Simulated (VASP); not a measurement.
# BaTiO3: optical spectrum, part 2 of 2

Aim: the dielectric function of BaTiO3 for independent particles, and its static limit with local fields. The cell has space group P4/mmm. Within 0.03 Å the cell has the higher symmetry Pm-3m, so small anisotropies below come from that deviation of the entry. The start is a cell from a database of measured crystal structures.

VASP 6.6.1; PBE, no spin polarisation; plane waves and PAW (Ba_sv_GW, Ti_sv, O).

Still holding for the runs below: This run has no spin polarisation, although Ti can carry a moment.

So far. Step 2 (Ground state): The cell has a gap of 1.77 eV on this mesh. Spin-orbit coupling is left out, which can shift or reorder these edges.

**4. Static response with local fields**

Perturbation theory (LEPSILON) gives the dielectric tensor with local fields, and the Born charges.

Contents of INCAR:

```
SYSTEM = BaTiO3
PREC = Accurate
ENCUT = 520
EDIFF = 1E-08
NELM = 100
ISMEAR = 0
SIGMA = 0.01
LREAL = .FALSE.
ALGO = Normal
GGA = PE
NBANDS = 26
LASPH = .TRUE.
LWAVE = .FALSE.
LCHARG = .FALSE.
KPAR = 4
LEPSILON = .TRUE.
```

Contents of POSCAR:

```
BaTiO3
1.0
    3.9998000000      0.0000000000      0.0000000000
    0.0000000000      3.9998000000      0.0000000000
    0.0000000000      0.0000000000      4.0180000000
Ba Ti O
1 1 3
Direct
    0.0000000000      0.0000000000      0.0000000000
    0.5000000000      0.5000000000      0.5000000000
    0.0000000000      0.5000000000      0.5000000000
    0.5000000000      0.0000000000      0.5000000000
    0.5000000000      0.5000000000      0.0000000000
```

Contents of KPOINTS:

```
Automatic mesh
0
Gamma
8 8 8
0 0 0
```

Potentials, in the order of the species: Ba_sv_GW, Ti_sv and O (PBE family, release 64).

The run is started by

```console
$ mpirun -np 4 vasp_std
```

The log of the run:

```text
[... set-up lines as in an earlier step ...]
 entering main loop
       N       E                     dE             d eps       ncg     rms          rms(c)
DAV:   1     0.566131382959E+03    0.56613E+03   -0.19298E+04  3908   0.175E+03
DAV:   2     0.591545695967E+02   -0.50698E+03   -0.49768E+03  4396   0.575E+02
DAV:   3    -0.473724671899E+02   -0.10653E+03   -0.10121E+03  6960   0.232E+02
DAV:   4    -0.525537913423E+02   -0.51813E+01   -0.51711E+01  6368   0.573E+01
DAV:   5    -0.528957513815E+02   -0.34196E+00   -0.34183E+00  6552   0.990E+00    0.228E+01
DAV:   6    -0.416483033967E+02    0.11247E+02   -0.68617E+01  5308   0.718E+01    0.904E+00
DAV:   7    -0.416822457225E+02   -0.33942E-01   -0.13986E+01  6012   0.325E+01    0.681E+00
DAV:   8    -0.415499279575E+02    0.13232E+00   -0.67310E-01  5352   0.740E+00    0.441E+00
DAV:   9    -0.415151098213E+02    0.34818E-01   -0.54584E-01  6142   0.694E+00    0.155E+00
DAV:  10    -0.415064560171E+02    0.86538E-02   -0.17938E-01  5730   0.386E+00    0.597E-01
DAV:  11    -0.415030754761E+02    0.33805E-02   -0.40595E-02  5306   0.137E+00    0.482E-01
DAV:  12    -0.415012658620E+02    0.18096E-02   -0.15611E-02  4792   0.134E+00    0.128E-01
DAV:  13    -0.415009754838E+02    0.29038E-03   -0.13053E-03  5828   0.403E-01    0.565E-02
DAV:  14    -0.415009292178E+02    0.46266E-04   -0.14527E-04  5472   0.114E-01    0.185E-02
DAV:  15    -0.415009377343E+02   -0.85165E-05   -0.93386E-05  6478   0.899E-02    0.243E-02
DAV:  16    -0.415009295763E+02    0.81580E-05   -0.46620E-05  4942   0.679E-02    0.907E-03
DAV:  17    -0.415009291579E+02    0.41837E-06   -0.52981E-06  5860   0.222E-02    0.303E-03
DAV:  18    -0.415009289951E+02    0.16277E-06   -0.67643E-07  5286   0.612E-03    0.792E-04
DAV:  19    -0.415009289771E+02    0.18008E-07   -0.12444E-07  5930   0.275E-03    0.689E-04
DAV:  20    -0.415009289791E+02   -0.19613E-08   -0.57813E-09  2546   0.699E-04
   1 F= -.41500929E+02 E0= -.41500929E+02  d E =-.149830E-28
 Linear response reoptimize wavefunctions to high precision
DAV:   1    -0.415009289841E+02   -0.50250E-08   -0.12689E-08  4674   0.754E-04
DAV:   2    -0.415009289841E+02    0.31832E-11   -0.54284E-10  2506   0.348E-04
 Linear response G [H, r] |phi>, progress :
  Direction:   1
       N       E                     dE             d eps       ncg     rms
RMM:   1    -0.147043556644E+03   -0.14704E+03   -0.23145E+03  5950   0.674E+02
RMM:   2    -0.147087119681E+03   -0.43563E-01   -0.19089E+02  8264   0.734E+01
RMM:   3    -0.149380697325E+03   -0.22936E+01   -0.23114E+01  8981   0.194E+01
RMM:   4    -0.150179890470E+03   -0.79919E+00   -0.47263E+00  9931   0.790E+00
RMM:   5    -0.150467425481E+03   -0.28754E+00   -0.10256E+00 10075   0.365E+00
RMM:   6    -0.150545932372E+03   -0.78507E-01   -0.38802E-01 10352   0.195E+00
RMM:   7    -0.150583481071E+03   -0.37549E-01   -0.14785E-01 10409   0.110E+00
RMM:   8    -0.150594717040E+03   -0.11236E-01   -0.57587E-02 10481   0.666E-01
RMM:   9    -0.150600829215E+03   -0.61122E-02   -0.24501E-02 10524   0.409E-01
RMM:  10    -0.150603002726E+03   -0.21735E-02   -0.74100E-03 10499   0.270E-01
RMM:  11    -0.150604022241E+03   -0.10195E-02   -0.36621E-03 10400   0.186E-01
RMM:  12    -0.150604503322E+03   -0.48108E-03    0.49262E-03 10333   0.136E-01
RMM:  13    -0.150604753921E+03   -0.25060E-03    0.54304E-03 10298   0.100E-01
RMM:  14    -0.150604964071E+03   -0.21015E-03    0.78036E-03 10291   0.775E-02
RMM:  15    -0.150604948286E+03    0.15785E-04    0.41123E-03 10331   0.624E-02
RMM:  16    -0.150605083316E+03   -0.13503E-03    0.26363E-03 10279   0.514E-02
RMM:  17    -0.150604999978E+03    0.83338E-04    0.36567E-03 10300   0.435E-02
RMM:  18    -0.150605121146E+03   -0.12117E-03    0.20823E-03 10299   0.380E-02
RMM:  19    -0.150605100068E+03    0.21078E-04    0.24618E-03 10299   0.340E-02
RMM:  20    -0.150605117561E+03   -0.17493E-04    0.22492E-03 10282   0.309E-02
RMM:  21    -0.150605098172E+03    0.19390E-04    0.21045E-03 10322   0.285E-02
RMM:  22    -0.150605116328E+03   -0.18156E-04    0.25303E-03 10321   0.267E-02
RMM:  23    -0.150605103812E+03    0.12515E-04    0.20455E-03 10389   0.254E-02
RMM:  24    -0.150605128194E+03   -0.24382E-04    0.19842E-03 10356   0.243E-02
RMM:  25    -0.150605110210E+03    0.17984E-04    0.19091E-03 10379   0.234E-02
RMM:  26    -0.150605122732E+03   -0.12522E-04    0.18307E-03 10399   0.229E-02
RMM:  27    -0.150605103612E+03    0.19119E-04    0.20958E-03 10399   0.223E-02
 Linear response G [H, r] |phi>, progress :
  Direction:   2
       N       E                     dE             d eps       ncg     rms
RMM:   1    -0.146399510569E+03   -0.14640E+03   -0.16797E+03  5942   0.693E+02
RMM:   2    -0.159165556137E+03   -0.12766E+02   -0.21333E+02  8141   0.754E+01
RMM:   3    -0.162448996258E+03   -0.32834E+01   -0.30352E+01  8860   0.211E+01
RMM:   4    -0.163873930288E+03   -0.14249E+01   -0.65836E+00  9824   0.905E+00
RMM:   5    -0.164534744106E+03   -0.66081E+00   -0.16576E+00  9899   0.434E+00
RMM:   6    -0.164690904344E+03   -0.15616E+00   -0.85912E-01 10143   0.242E+00
RMM:   7    -0.164753039816E+03   -0.62135E-01   -0.38605E-01 10183   0.140E+00
RMM:   8    -0.164777574848E+03   -0.24535E-01   -0.30750E-01 10312   0.844E-01
RMM:   9    -0.164783473399E+03   -0.58986E-02   -0.22851E-01 10267   0.526E-01
RMM:  10    -0.164791031840E+03   -0.75584E-02   -0.24547E-01 10284   0.344E-01
RMM:  11    -0.164787890589E+03    0.31413E-02   -0.19287E-01 10158   0.239E-01
RMM:  12    -0.164793418210E+03   -0.55276E-02   -0.23648E-01 10063   0.171E-01
RMM:  13    -0.164788389013E+03    0.50292E-02   -0.17641E-01 10008   0.128E-01
RMM:  14    -0.164793651205E+03   -0.52622E-02   -0.22398E-01 10000   0.981E-02
RMM:  15    -0.164787373573E+03    0.62776E-02   -0.15889E-01  9956   0.794E-02
RMM:  16    -0.164793485975E+03   -0.61124E-02   -0.21738E-01  9952   0.651E-02
RMM:  17    -0.164788129322E+03    0.53567E-02   -0.16316E-01  9926   0.549E-02
RMM:  18    -0.164793159719E+03   -0.50304E-02   -0.21227E-01  9915   0.479E-02
RMM:  19    -0.164787527512E+03    0.56322E-02   -0.15606E-01  9943   0.430E-02
RMM:  20    -0.164793982480E+03   -0.64550E-02   -0.22032E-01  9978   0.393E-02
RMM:  21    -0.164787207274E+03    0.67752E-02   -0.15198E-01  9994   0.364E-02
RMM:  22    -0.164794240932E+03   -0.70337E-02   -0.22318E-01 10033   0.344E-02
RMM:  23    -0.164787060833E+03    0.71801E-02   -0.14973E-01 10076   0.329E-02
RMM:  24    -0.164794104705E+03   -0.70439E-02   -0.22142E-01 10059   0.317E-02
RMM:  25    -0.164787000592E+03    0.71041E-02   -0.14882E-01 10095   0.308E-02
RMM:  26    -0.164793927969E+03   -0.69274E-02   -0.21909E-01 10077   0.300E-02
[...]
RMM:  22    -0.104045036545E+01   -0.90023E-08   -0.28604E-06  7265   0.176E-03
RMM:  23    -0.104045038889E+01   -0.23441E-07   -0.26758E-06  7229   0.171E-03
RMM:  24    -0.104045036985E+01    0.19038E-07   -0.31199E-06  7238   0.167E-03
 change of polarisation eV/A/(eV/A) component  3 :    -0.294    -0.239     2.081
 dielectric tensor                  component  3 :    -0.829    -0.673     6.858
 Linear response to external field, progress :
  Direction:   1
       N       E                     dE             d eps       ncg     rms          rms(c)
RMM:   1    -0.694678832434E+00   -0.69468E+00   -0.13143E+00 10055   0.150E+01
RMM:   2    -0.102081302178E+01   -0.32613E+00   -0.73898E-01 14238   0.329E+00    0.132E+00
RMM:   3    -0.102668341573E+01   -0.58704E-02   -0.11999E-01 14297   0.155E+00    0.768E-01
RMM:   4    -0.106211359001E+01   -0.35430E-01   -0.52024E-02 14875   0.120E+00    0.184E-01
RMM:   5    -0.107471188867E+01   -0.12598E-01   -0.10720E-02 15335   0.447E-01    0.467E-02
RMM:   6    -0.107789404815E+01   -0.31822E-02   -0.29211E-03 15992   0.194E-01    0.252E-02
RMM:   7    -0.107862233119E+01   -0.72828E-03   -0.97897E-04 15977   0.101E-01    0.181E-02
RMM:   8    -0.107928431764E+01   -0.66199E-03   -0.45219E-04 15821   0.592E-02    0.540E-03
RMM:   9    -0.107955207426E+01   -0.26776E-03   -0.20124E-04 16420   0.351E-02    0.183E-03
RMM:  10    -0.107954117500E+01    0.10899E-04   -0.12548E-04 16341   0.215E-02    0.155E-03
RMM:  11    -0.107956955340E+01   -0.28378E-04   -0.66736E-05 16468   0.148E-02    0.945E-04
RMM:  12    -0.107961457400E+01   -0.45021E-04   -0.45788E-05 16221   0.105E-02    0.352E-04
RMM:  13    -0.107961439406E+01    0.17994E-06   -0.27255E-05 16466   0.763E-03    0.285E-04
RMM:  14    -0.107962706247E+01   -0.12668E-04   -0.18310E-05 16134   0.584E-03    0.130E-04
RMM:  15    -0.107962828675E+01   -0.12243E-05   -0.15076E-05 16256   0.453E-03    0.759E-05
RMM:  16    -0.107963076707E+01   -0.24803E-05   -0.87011E-06 15638   0.368E-03    0.926E-05
RMM:  17    -0.107964167032E+01   -0.10903E-04   -0.86487E-06 15625   0.319E-03    0.161E-04
RMM:  18    -0.107963520973E+01    0.64606E-05   -0.59425E-06 15359   0.272E-03    0.672E-05
RMM:  19    -0.107963728828E+01   -0.20785E-05   -0.55826E-06 14311   0.238E-03    0.386E-05
RMM:  20    -0.107963869834E+01   -0.14101E-05   -0.52637E-06 14292   0.215E-03    0.321E-05
RMM:  21    -0.107963972336E+01   -0.10250E-05   -0.37736E-06 13841   0.199E-03    0.205E-05
RMM:  22    -0.107964039662E+01   -0.67326E-06   -0.45600E-06 13325   0.186E-03    0.177E-05
RMM:  23    -0.107964142712E+01   -0.10305E-05   -0.36906E-06 13979   0.178E-03    0.756E-06
 change of polarisation eV/A/(eV/A) component  1 :     2.038    -0.127    -0.099
 dielectric tensor                  component  1 :     6.738    -0.358    -0.278
 Linear response to external field, progress :
  Direction:   2
       N       E                     dE             d eps       ncg     rms          rms(c)
RMM:   1    -0.694678224244E+00   -0.69468E+00   -0.13143E+00 10054   0.150E+01
RMM:   2    -0.102076792134E+01   -0.32609E+00   -0.73792E-01 14238   0.329E+00    0.132E+00
RMM:   3    -0.102669605612E+01   -0.59281E-02   -0.12007E-01 14304   0.155E+00    0.768E-01
RMM:   4    -0.106209632163E+01   -0.35400E-01   -0.51820E-02 14876   0.120E+00    0.184E-01
RMM:   5    -0.107443329641E+01   -0.12337E-01   -0.10619E-02 15427   0.447E-01    0.534E-02
RMM:   6    -0.107754490988E+01   -0.31116E-02   -0.28901E-03 16035   0.199E-01    0.281E-02
RMM:   7    -0.107857943120E+01   -0.10345E-02   -0.10400E-03 15983   0.105E-01    0.182E-02
RMM:   8    -0.107921304080E+01   -0.63361E-03   -0.49545E-04 16030   0.614E-02    0.781E-03
RMM:   9    -0.107951799459E+01   -0.30495E-03   -0.20422E-04 15892   0.385E-02    0.196E-03
RMM:  10    -0.107954884055E+01   -0.30846E-04   -0.12756E-04 16756   0.239E-02    0.154E-03
RMM:  11    -0.107957080828E+01   -0.21968E-04   -0.70379E-05 16786   0.162E-02    0.922E-04
RMM:  12    -0.107960205808E+01   -0.31250E-04   -0.31223E-05 16646   0.115E-02    0.495E-04
RMM:  13    -0.107961639522E+01   -0.14337E-04   -0.22257E-05 16293   0.849E-03    0.234E-04
RMM:  14    -0.107962245805E+01   -0.60628E-05   -0.12959E-05 16842   0.638E-03    0.170E-04
RMM:  15    -0.107963240682E+01   -0.99488E-05   -0.83746E-06 16246   0.506E-03    0.137E-04
RMM:  16    -0.107962753245E+01    0.48744E-05   -0.69181E-06 16015   0.406E-03    0.160E-04
RMM:  17    -0.107963194757E+01   -0.44151E-05   -0.29296E-06 15446   0.338E-03    0.117E-04
RMM:  18    -0.107963684760E+01   -0.49000E-05   -0.44200E-06 15687   0.289E-03    0.419E-05
RMM:  19    -0.107963954646E+01   -0.26989E-05   -0.30858E-06 15541   0.253E-03    0.255E-05
RMM:  20    -0.107963939108E+01    0.15538E-06   -0.30804E-06 13530   0.224E-03    0.312E-05
RMM:  21    -0.107963989082E+01   -0.49974E-06   -0.29615E-06 13210   0.206E-03    0.292E-05
RMM:  22    -0.107964019375E+01   -0.30293E-06   -0.29501E-06 13038   0.191E-03    0.423E-05
RMM:  23    -0.107964203613E+01   -0.18424E-05   -0.27695E-06 14843   0.183E-03    0.408E-06
 change of polarisation eV/A/(eV/A) component  2 :    -0.127     2.038    -0.267
 dielectric tensor                  component  2 :    -0.356     6.738    -0.752
 Linear response to external field, progress :
  Direction:   3
       N       E                     dE             d eps       ncg     rms          rms(c)
RMM:   1    -0.687805390350E+00   -0.68781E+00   -0.12658E+00  5946   0.149E+01
RMM:   2    -0.101636947423E+01   -0.32856E+00   -0.72961E-01  8502   0.327E+00    0.131E+00
RMM:   3    -0.102298310984E+01   -0.66136E-02   -0.12436E-01  8508   0.155E+00    0.767E-01
RMM:   4    -0.105832707781E+01   -0.35344E-01   -0.52397E-02  8792   0.120E+00    0.185E-01
RMM:   5    -0.107071303452E+01   -0.12386E-01   -0.10396E-02  9133   0.440E-01    0.543E-02
RMM:   6    -0.107374999171E+01   -0.30370E-02   -0.28371E-03  9522   0.194E-01    0.283E-02
RMM:   7    -0.107484667257E+01   -0.10967E-02   -0.10314E-03  9431   0.101E-01    0.176E-02
RMM:   8    -0.107547029531E+01   -0.62362E-03   -0.47860E-04  9546   0.587E-02    0.732E-03
RMM:   9    -0.107577131515E+01   -0.30102E-03   -0.21394E-04  9414   0.367E-02    0.188E-03
RMM:  10    -0.107579361690E+01   -0.22302E-04   -0.13343E-04  9936   0.229E-02    0.152E-03
RMM:  11    -0.107581960877E+01   -0.25992E-04   -0.69772E-05  9881   0.156E-02    0.860E-04
RMM:  12    -0.107585101371E+01   -0.31405E-04   -0.47762E-05  9831   0.112E-02    0.433E-04
RMM:  13    -0.107586130172E+01   -0.10288E-04   -0.33374E-05  9665   0.824E-03    0.269E-04
RMM:  14    -0.107587023343E+01   -0.89317E-05   -0.22560E-05  9672   0.626E-03    0.148E-04
RMM:  15    -0.107587794381E+01   -0.77104E-05   -0.18344E-05  9738   0.496E-03    0.116E-04
RMM:  16    -0.107587469728E+01    0.32465E-05   -0.11817E-05  9369   0.399E-03    0.147E-04
RMM:  17    -0.107588065007E+01   -0.59528E-05   -0.10007E-05  9206   0.336E-03    0.813E-05
RMM:  18    -0.107588625033E+01   -0.56003E-05   -0.82261E-06  9291   0.290E-03    0.504E-05
RMM:  19    -0.107588366851E+01    0.25818E-05   -0.73231E-06  8822   0.252E-03    0.726E-05
RMM:  20    -0.107588454910E+01   -0.88060E-06   -0.60439E-06  7840   0.226E-03    0.694E-05
RMM:  21    -0.107588499784E+01   -0.44873E-06   -0.64380E-06  7774   0.207E-03    0.821E-05
RMM:  22    -0.107588453190E+01    0.46594E-06   -0.56050E-06  7443   0.192E-03    0.109E-04
RMM:  23    -0.107588472140E+01   -0.18950E-06   -0.53821E-06  7292   0.183E-03    0.116E-04
RMM:  24    -0.107588538019E+01   -0.65879E-06   -0.51487E-06  7686   0.176E-03    0.107E-04
RMM:  25    -0.107588654598E+01   -0.11658E-05   -0.45466E-06  8571   0.170E-03    0.823E-05
RMM:  26    -0.107588899756E+01   -0.24516E-05   -0.50141E-06  8872   0.167E-03    0.263E-05
RMM:  27    -0.107588967859E+01   -0.68103E-06   -0.49010E-06  7499   0.162E-03    0.142E-05
RMM:  28    -0.107588998570E+01   -0.30711E-06   -0.45235E-06  7176   0.160E-03    0.880E-06
 change of polarisation eV/A/(eV/A) component  3 :    -0.295    -0.239     2.031
 dielectric tensor                  component  3 :    -0.829    -0.674     6.717
 Born effective charges drift removed
```

Run time: 14 min. Hardware: 4 MPI ranks of AMD EPYC 7R43, shared host; peak memory 2.7 GiB.

Parts of OUTCAR (step 4):

```text
The static configuration has the point symmetry D_4h.

 Found     75 irreducible k-points:

   k-points           NKPTS =     75   k-points in BZ     NKDIM =     75   number of bands    NBANDS=     26

   NELECT =      40.0000    total number of electrons

  Total        0.8948102      0.8948102      0.5494867      0.0000000      0.0000000      0.0000000
  in kB       22.3025761     22.3025761     13.6956062      0.0000000      0.0000000      0.0000000
  external PRESSURE =      19.4335862 kB  Pullay stress =       0.0000000 kB

 MACROSCOPIC STATIC DIELECTRIC TENSOR (including local field effects in DFT)
 ------------------------------------------------------
           6.737541     0.000000     0.000000
           0.000000     6.737541     0.000000
           0.000000     0.000000     6.716572
 ------------------------------------------------------

 PIEZOELECTRIC TENSOR (including local field effects)  for field in x, y, z        (C/m^2)
          XX          YY          ZZ          XY          YZ          ZX
  --------------------------------------------------------------------------------
  x     0.00000     0.00000     0.00000     0.00000     0.00000     0.00000
  y     0.00000     0.00000     0.00000     0.00000     0.00000     0.00000
  z     0.00000     0.00000     0.00000     0.00000     0.00000     0.00000

 BORN EFFECTIVE CHARGES (including local field effects) (in |e|, cummulative output)
 ---------------------------------------------------------------------------------
 ion    1
    1     2.76223     0.00000     0.00000
    2     0.00000     2.76223     0.00000
    3     0.00000     0.00000     2.75841
 ion    2
    1     7.44130     0.00000     0.00000
    2     0.00000     7.44130     0.00000
    3     0.00000     0.00000     7.36768
 ion    3
    1    -5.90557     0.00000     0.00000
    2     0.00000    -2.14164     0.00000
    3     0.00000     0.00000    -2.14423
 ion    4
    1    -2.14164     0.00000     0.00000
    2     0.00000    -5.90557     0.00000
    3     0.00000     0.00000    -2.14423
 ion    5
    1    -2.15631     0.00000     0.00000
    2     0.00000    -2.15631     0.00000
    3     0.00000     0.00000    -5.83763

[... 8 parts as in an earlier step ...]

[... 1 further part left out ...]
```

Energies printed during the response cycles are not total energies of the cell. The dielectric response converges more slowly with the mesh than energies do, so tensor and charges may still move on a finer one.

Numbers from this step:

- Fermi energy: 5.475 eV
- pressure: 1.943 GPa

Electronic dielectric tensor with local fields:

```
6.74 0.00 0.00
0.00 6.74 0.00
0.00 0.00 6.72
```

Born effective charge (e), principal values of the symmetric part by kind of site:

```csv
atom,atoms with these values,low,middle,high,mean
Ba1,1,2.76,2.76,2.76,2.76
Ti2,1,7.37,7.44,7.44,7.42
O3,2,-5.91,-2.14,-2.14,-3.40
O5,1,-5.84,-2.16,-2.16,-3.38
```

In full for O5:

```
-2.16  0.00  0.00
 0.00 -2.16  0.00
 0.00  0.00 -5.84
```

The mean electronic (clamped-ion) dielectric constant is 6.73.

**5. What came out**

| Property | Result |
| --- | --- |
| PBE, independent particles | eps xx at zero frequency 6.75, centre of weight of eps2 xx, over the range kept, at 10.78 eV, mesh 8×8×8 |
| PBE, with local fields | eps 6.74, 6.74, 6.72 |

Local fields, and the bands above those summed, take the mean static value from 6.74 to 6.73. Within 0.03 Å the cell has the higher symmetry Pm-3m, so small anisotropies below come from that deviation of the entry. Excitons and quasiparticle shifts are absent, so the onset can't be set against measurement and its shape can differ. Spin-orbit coupling is left out; with Ba in the cell it can split or shift band edges, by an amount that depends on which atoms form them and isn't tested here.

[Lines on the potential files, build, host, timing and source positions are cut from VASP's logs without a mark.]

[Logs are printed without paths, hosts, clocks, repeated set-up lines and the standing remarks that a program may print on its own settings, such as how far it seeks lower states.]

[Hosts, paths, dates, database ids (printed as entryN), source tags and the programs' standing remarks are cut or masked in the printed files.]
